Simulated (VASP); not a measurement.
# Nb2AlC (P6_3/mmc) in VASP: notebook

Runs on Nb2AlC. Level: PBEsol. Tasks: single point.

Program: VASP 6.6.1. These are calculated values, not measurements. Logs are shortened: lines on timing, memory, paths and dates and some standing lists are left out, and cuts for length are marked.

## Step 1: The cell of the first run

The structure is hexagonal, space group P6_3/mmc (No. 194). The conventional cell has a = 3.151 Å, b = 3.151 Å, c = 14.126 Å, α = 90.00°, β = 90.00°, γ = 120.00°. Al (site symmetry -6m2) has 6 Nb at 2.94 Å and 6 Al at 3.15 Å and 6 C at 3.97 Å within 4.0 Å. Nb (site symmetry 3m) has 3 C at 2.19 Å and 3 Al at 2.94 Å and 9 Nb at 3.06 to 3.15 Å within 3.2 Å. Within 2.9 Å of C (site symmetry -3m) lie 6 Nb at 2.19 Å.

## Step 2: Single point, PBEsol (15.18 Å³/atom)

Contents of INCAR:

```
SYSTEM = Nb2AlC
PREC = Accurate ; ENCUT = 520
EDIFF = 1E-6 ; ISMEAR = 0
SIGMA = 0.1 ; LREAL = .False.
LASPH = .True. ; NELM = 100
ALGO = Normal ; ISIF = 2
LWAVE = .False. ; LCHARG = .False.
GGA = PS ; NBANDS = 43
```

Contents of KPOINTS:

```
Automatic mesh
0
Gamma
  12 12 4
  0 0 0
```

Contents of POSCAR:

```
Nb2AlC
1.0
    3.1506452526      0.0000000000      0.0000000000
   -1.5753226263      2.7285388270      0.0000000000
    0.0000000000      0.0000000000     14.1262211661
Al Nb C
2 4 2
Direct
    0.3333333333      0.6666666667      0.7500000000
    0.6666666667      0.3333333333      0.2500000000
    0.3333333333      0.6666666667      0.0869391846
    0.6666666667      0.3333333333      0.5869391846
    0.6666666667      0.3333333333      0.9130608154
    0.3333333333      0.6666666667      0.4130608154
    0.0000000000      0.0000000000      0.0000000000
    0.0000000000      0.0000000000      0.5000000000
```

Potentials or basis: VASP PAW PBE potentials, release 64 (Al, Nb_sv, C).

Started as:

```bash
cat potpaw_PBE.64/Al/POTCAR potpaw_PBE.64/Nb_sv/POTCAR potpaw_PBE.64/C/POTCAR > POTCAR
mpirun -np 1 vasp_std > vasp.out
```

OUTCAR:

```text
SYSTEM = Nb2AlC
   PREC = Accurate
   ENCUT = 520
   EDIFF = 1E-6
   ISMEAR = 0
   LREAL = .False.
   LASPH = .True.
   NELM = 100
   ISIF = 2
   GGA = PS

 ion  position               nearest neighbor table
   1  0.333  0.667  0.750-   4 2.94   5 2.94   4 2.94   5 2.94   4 2.94   5 2.94
   2  0.667  0.333  0.250-   3 2.94   6 2.94   3 2.94   6 2.94   3 2.94   6 2.94
   3  0.333  0.667  0.087-   7 2.19   7 2.19   7 2.19   2 2.94   2 2.94   2 2.94
   4  0.667  0.333  0.587-   8 2.19   8 2.19   8 2.19   1 2.94   1 2.94   1 2.94
   5  0.667  0.333  0.913-   7 2.19   7 2.19   7 2.19   1 2.94   1 2.94   1 2.94
   6  0.333  0.667  0.413-   8 2.19   8 2.19   8 2.19   2 2.94   2 2.94   2 2.94
   7  0.000  0.000  0.000-   3 2.19   5 2.19   3 2.19   5 2.19   5 2.19   3 2.19
   8  0.000  0.000  0.500-   4 2.19   6 2.19   6 2.19   4 2.19   4 2.19   6 2.19

  LATTYP: Found a hexagonal cell.
 ALAT       =     3.1506452526
 C/A-ratio  =     4.4835962267

  Lattice vectors:

 A1 = (   3.1506452526,   0.0000000000,   0.0000000000)
 A2 = (  -1.5753226263,   2.7285388270,   0.0000000000)
 A3 = (   0.0000000000,   0.0000000000,  14.1262211661)

Analysis of symmetry for initial positions (statically):
=====================================================================
 Subroutine PRICEL returns:
 Original cell was already a primitive cell.

 Routine SETGRP: Setting up the symmetry group for a
 hexagonal supercell.

 Subroutine GETGRP returns: Found 24 space group operations
 (whereof 12 operations were pure point group operations)
 out of a pool of 24 trial point group operations.

The static configuration has the point symmetry D_3d.
 The point group associated with its full space group is D_6h.

Analysis of symmetry for dynamics (positions and initial velocities):
=====================================================================
 Subroutine PRICEL returns:
 Original cell was already a primitive cell.

 Routine SETGRP: Setting up the symmetry group for a
 hexagonal supercell.

 Subroutine GETGRP returns: Found 24 space group operations
 (whereof 12 operations were pure point group operations)
 out of a pool of 24 trial point group operations.

The dynamic configuration has the point symmetry D_3d.
 The point group associated with its full space group is D_6h.

 Subroutine INISYM returns: Found 24 space group operations
 (whereof 12 operations are pure point group operations),
 and found     1 'primitive' translations

----------------------------------------------------------------------------------------
[... 113 lines left out ...]
   POTIM  = 0.5000    time-step for ionic-motion
   TEBEG  =    0.0;   TEEND  =   0.0 temperature during run
   PSTRESS=    0.0 pullay stress
   NELECT =      66.0000    total number of electrons
   NUPDOWN=      -1.0000    fix difference up-down
   EMIN   =  10.00;   EMAX   =-10.00  energy-range for DOS
   EFERMI =   0.00;   METHOD = LEGACY
   ISMEAR =     0;   SIGMA  =   0.10  broadening in eV -4-tet -1-fermi 0-gaus
   EFERMI_NEDOS =   21; number of points for ismear=-14 and -15
   IALGO  =     38    algorithm
   IMIX   =      4    mixing-type and parameters
     AMIX     =   0.40;   BMIX     =  1.00
     AMIX_MAG =   1.60;   BMIX_MAG =  1.00
  volume/ion in A,a.u.               =      15.18       102.44
  Fermi-wavevector in a.u.,A,eV,Ry     =   1.335993  2.524661 24.284739  1.784878
  Thomas-Fermi vector in A             =   2.464654
   LORBIT       =      0    0 simple, 1 ext, 2 COOP (PROOUT), +10 PAW based schemes
   GGA     = PS    functional components
   LHFCALC =     F    Hartree Fock is set to
   AEXX    =    0.0000 exact exchange contribution
   IVDW    =     0    specifies the selected vdW correction
   LEPSILON=     F    determine dielectric tensor
   LRPA    =     F    only Hartree local field effects (RPA)
 non-spin polarized calculation
 Gauss-broadening in eV      SIGMA  =   0.10
  energy-cutoff  :      520.00
  volume of cell :      121.44
 maximum number of plane-waves:      3296
 NGX is ok and might be reduce to    24
   NGX = 11   NGY = 11   NGZ = 53

 number of electron      65.9999997 magnetization

 Free energy of the ion-electron system (eV)
  ---------------------------------------------------
  ext. energy  EPLUGINS =         0.00000000
  ---------------------------------------------------
  free energy    TOTEN  =       -75.77425249 eV

  energy without entropy =      -75.75601268  energy(sigma->0) =      -75.76513258

 E-fermi :   9.7391     XC(G=0): -11.8135

 val. band max:        9.7240195566   @ k =   0.3333   0.1667   0.2500
 cond. band min:       9.7425611372   @ k =   0.0833   0.0833   0.2500
 fundamental gap:      0.0185415807
 Fermi energy:         9.7390570216

 k-point     1 :       0.0000    0.0000    0.0000
  band No.  band energies     occupation
      1     -45.3331      2.00000
      2     -45.3330      2.00000
      3     -45.2513      2.00000
      4     -45.2512      2.00000
      5     -21.7828      2.00000
      6     -21.7781      2.00000
[... 1093 lines left out ...]
     42      12.2849      0.00000
     43      13.0446      0.00000

 [... further k-points ...]

------------------------ aborting loop because EDIFF is reached ----------------------------------------

  FORCE on cell =-STRESS in cart. coord.  units (eV):
  Direction    XX          YY          ZZ          XY          YZ          ZX
  --------------------------------------------------------------------------------------
  -------------------------------------------------------------------------------------
  Total       -7.3448409     -7.3448409     -7.4048142      0.0000000     -0.0000000      0.0000000
  in kB      -96.9030233    -96.9030233    -97.6942720      0.0000000     -0.0000000      0.0000000
  external PRESSURE =     -97.1667728 kB  Pullay stress =       0.0000000 kB

 VOLUME and BASIS-vectors are now :
 -----------------------------------------------------------------------------
  energy-cutoff  :      520.00
  volume of cell :      121.44
      direct lattice vectors                 reciprocal lattice vectors
     3.150645253  0.000000000  0.000000000     0.317395302  0.183248263  0.000000000
    -1.575322626  2.728538827  0.000000000     0.000000000  0.366496526  0.000000000
     0.000000000  0.000000000 14.126221166     0.000000000  0.000000000  0.070790340

 POSITION                                       TOTAL-FORCE (eV/Angst)
 -----------------------------------------------------------------------------------
     -0.00000      1.81903     10.59467        -0.000000      0.000000      0.000000
      1.57532      0.90951      3.53156         0.000000      0.000000      0.000000
     -0.00000      1.81903      1.22812        -0.000000      0.000000     -0.011636
      1.57532      0.90951      8.29123        -0.000000     -0.000000     -0.011636
      1.57532      0.90951     12.89810        -0.000000     -0.000000      0.011636
     -0.00000      1.81903      5.83499         0.000000      0.000000      0.011636
      0.00000      0.00000      0.00000         0.000000      0.000000      0.000000
      0.00000      0.00000      7.06311         0.000000      0.000000      0.000000
 -----------------------------------------------------------------------------------
    total drift:                                0.000000     -0.000000      0.000000

  FREE ENERGIE OF THE ION-ELECTRON SYSTEM (eV)
  ---------------------------------------------------
  free  energy   TOTEN  =       -75.7742524852 eV

  energy  without entropy=      -75.7560126788  energy(sigma->0) =      -75.76513258
```

stdout:

```text
POSCAR found type information on POSCAR AlNbC
 POSCAR found :  3 types and       8 ions
 scaLAPACK will be used
 -----------------------------------------------------------------------------
|                                                                             |
|                                                                             |
|     You enforced a specific xc type in the INCAR file but a different       |
|     I HOPE YOU KNOW WHAT YOU ARE DOING!                                     |
|                                                                             |
 -----------------------------------------------------------------------------

 LDA part: xc-table for (Slater+PW92), standard interpolation
 POSCAR, INCAR and KPOINTS ok, starting setup
 FFT: planning ... GRIDC
 FFT: planning ... GRID_SOFT
 FFT: planning ... GRID
 WAVECAR not read
 entering main loop
```

Run time: 5.8 min. Hardware: 1 thread of Intel Xeon Platinum 8259CL at 2.50GHz (Skylake/Cascade Lake), shared host; peak memory 0.39 GiB.

Results:

```
Free energy            : -75.7743 eV
Pressure               : -9.7 GPa
Largest force          : 0.012 eV/Å
Band gap on the k mesh : zero (bands 33 and 34 overlap by 2.24 eV)
```

Forces in eV/Å, atoms in the order of the input:
```
Al   0.000  0.000  0.000
Al   0.000  0.000  0.000
Nb   0.000  0.000 -0.012
Nb   0.000  0.000 -0.012
Nb   0.000  0.000  0.012
Nb   0.000  0.000  0.012
C    0.000  0.000  0.000
C    0.000  0.000  0.000
```

Levels at points of the mesh, in eV from the Fermi level:
| k point | band 31 | band 32 | band 33 | band 34 | band 35 | band 36 |
| --- | --- | --- | --- | --- | --- | --- |
| (0.00, 0.00, 0.00) | -0.36 | -0.36 | -0.34 | -0.34 | 1.00 | 1.00 |
| (0.50, 0.00, 0.00) | -1.37 | -1.31 | 1.00 | 1.51 | 1.73 | 1.89 |
| (0.00, 0.00, 0.50) | -0.35 | -0.35 | -0.35 | -0.35 | 1.04 | 1.04 |
| (0.50, 0.00, 0.50) | -1.34 | -1.34 | 1.41 | 1.41 | 1.69 | 1.69 |

Caveat: the cell stands under tension; the PAW data sets were made with another functional, which shifts forces and pressure a little.

## Step 3: Single point, PBEsol (15.75 Å³/atom)

This run uses another cell than the first one, of 15.75 Å³/atom.

Contents of INCAR:

```
SYSTEM = Nb2AlC
PREC = Accurate
ENCUT = 520
EDIFF = 1E-6
ISMEAR = 0
SIGMA = 0.1
LREAL = .FALSE.
LASPH = .TRUE.
NELM = 60
ALGO = Normal
ISIF = 2
LWAVE = .FALSE.
LCHARG = .TRUE.
GGA = PS
LELF = .TRUE.
LVHAR = .TRUE.
NBANDS = 43
```

Contents of KPOINTS:

```
Automatic mesh
0
G
  12 12 4
  0 0 0
```

Contents of POSCAR:

```
Nb2AlC
1.0
    3.1888813047      0.0000000000      0.0000000000
   -1.5944406523      2.7616522196      0.0000000000
    0.0000000000      0.0000000000     14.3098514536
Al Nb C
2 4 2
Direct
    0.3333333333      0.6666666667      0.7500000000
    0.6666666667      0.3333333333      0.2500000000
    0.3333333333      0.6666666667      0.0853880299
    0.6666666667      0.3333333333      0.5853880299
    0.6666666667      0.3333333333      0.9146119701
    0.3333333333      0.6666666667      0.4146119701
    0.0000000000      0.0000000000      0.0000000000
    0.0000000000      0.0000000000      0.5000000000
```

Potentials or basis: VASP PAW PBE potentials, release 64 (Al, Nb_sv, C).

Started as:

```bash
cat potpaw_PBE.64/Al/POTCAR potpaw_PBE.64/Nb_sv/POTCAR potpaw_PBE.64/C/POTCAR > POTCAR
mpirun -np 1 vasp_std > vasp.out
```

Wall time 5.6 min (1 thread of Intel Xeon Platinum 8259CL at 2.50GHz (Skylake/Cascade Lake), shared host); peak memory 0.4 GiB.

It converged, with:

- Free energy: -75.4300 eV
- Pressure: -14.4 GPa
- Largest force: 0.004 eV/Å
- Band gap on the k mesh: zero (bands 33 and 34 overlap by 2.08 eV)

Forces on the atoms (eV/Å):
```
Al   0.000  0.000  0.000
Al   0.000  0.000  0.000
Nb   0.000  0.000 -0.004
Nb   0.000  0.000 -0.004
Nb   0.000  0.000  0.004
Nb   0.000  0.000  0.004
C    0.000  0.000  0.000
C    0.000  0.000  0.000
```

Stress tensor (GPa, compression positive):
```
-14.32   0.00   0.00
  0.00 -14.32   0.00
  0.00   0.00 -14.41
```

Levels at points of the mesh, in eV from the Fermi level:
| k point | band 31 | band 32 | band 33 | band 34 | band 35 | band 36 |
| --- | --- | --- | --- | --- | --- | --- |
| (0.00, 0.00, 0.00) | -0.39 | -0.39 | -0.36 | -0.36 | 0.95 | 0.95 |
| (0.50, 0.00, 0.00) | -1.37 | -1.31 | 0.94 | 1.51 | 1.63 | 1.89 |
| (0.00, 0.00, 0.50) | -0.37 | -0.37 | -0.37 | -0.37 | 0.99 | 0.99 |
| (0.50, 0.00, 0.50) | -1.34 | -1.34 | 1.32 | 1.32 | 1.67 | 1.67 |

Caveat: the cell stands under tension; the PAW data sets were made with another functional, which shifts forces and pressure a little.
